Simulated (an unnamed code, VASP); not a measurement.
Si: VASP beside the unnamed code

The input INCAR:

```
SYSTEM = Si
  PREC = Accurate
  ENCUT = 520
  EDIFF = 1E-6
  ISMEAR = 1
  SIGMA = 0.01
  LREAL = .False.
  LASPH = .True.
  NELM = 80
  ALGO = Normal
  ISIF = 2
  LWAVE = .False.
  LCHARG = .False.
  GGA = PS
  NBANDS = 8
```

KPOINTS

```
Automatic mesh
0
Gamma
  8 8 7
  0 0 0
```

Contents of POSCAR:

```
Si
1.0
    2.5270000000      0.0000000000      0.0000000000
   -1.2635000000      2.1884500000      0.0000000000
    0.0000000000      0.0000000000      2.3730000000
Si
1
Direct
    0.0000000000      0.0000000000      0.0000000000
```

Input for the unnamed code:

```yaml
crystal:
  lattice:
    - [2.527, 0.0, 0.0]
    - [-1.2635, 2.18845, 0.0]
    - [0.0, 0.0, 2.373]
  atoms:
    - { symbol: Si, position: [0.0, 0.0, 0.0] }
kpoints:
  mp_grid:
    grid: [8, 8, 7]
hamiltonian:
  xc: pbesol
  pseudopotentials:
    kind: paw
scf:
  convergence:
    dr2_threshold: 1.0e-05
  mixing:
    algorithm: broyden
    beta: 0.5
  occupations:
    method: cold
    width: 0.01
output:
  forces: true
  stress: true
  eigenvalues: true
```

This isn't the form of Si at room conditions, which is diamond.

Alike in both runs: task single point; functional PBEsol; k mesh 8 × 8 × 7; no spin polarisation.

```csv
,VASP,unnamed code
version,VASP 6.6.1,unnamed code
potentials or method,"VASP PAW PBE potentials, release 64 (Si)","plane waves, PAW"
plane-wave cutoff (eV),520,420
occupations,"methfessel-paxton of order 1, width 0.01 eV","cold, width 0.01 eV"
valence electrons in the cell,4,4
```

The unnamed code gave:

```
gap on the k mesh at the Fermi level (eV)       : none
pressure (GPa)                                  : 15.7
largest component of the traceless stress (GPa) : 1.42
```

Q: Estimate VASP's values.

A: gap on the k mesh at the Fermi level (eV): none; pressure (GPa): 15.9; largest component of the traceless stress (GPa): 1.35.

A gap of «none» marks a metal or a gap that the smearing closes. The unnamed code warned: «force_scf_threshold_loose».

Caveats: the k mesh is coarse (spacing up to 0.38 Å⁻¹), so the values aren't converged; so large a pressure means that the cell lies far from this level's equilibrium, or that cutoff or potentials fall short (VASP); the potentials were made for another functional, which shifts forces and pressure (VASP).
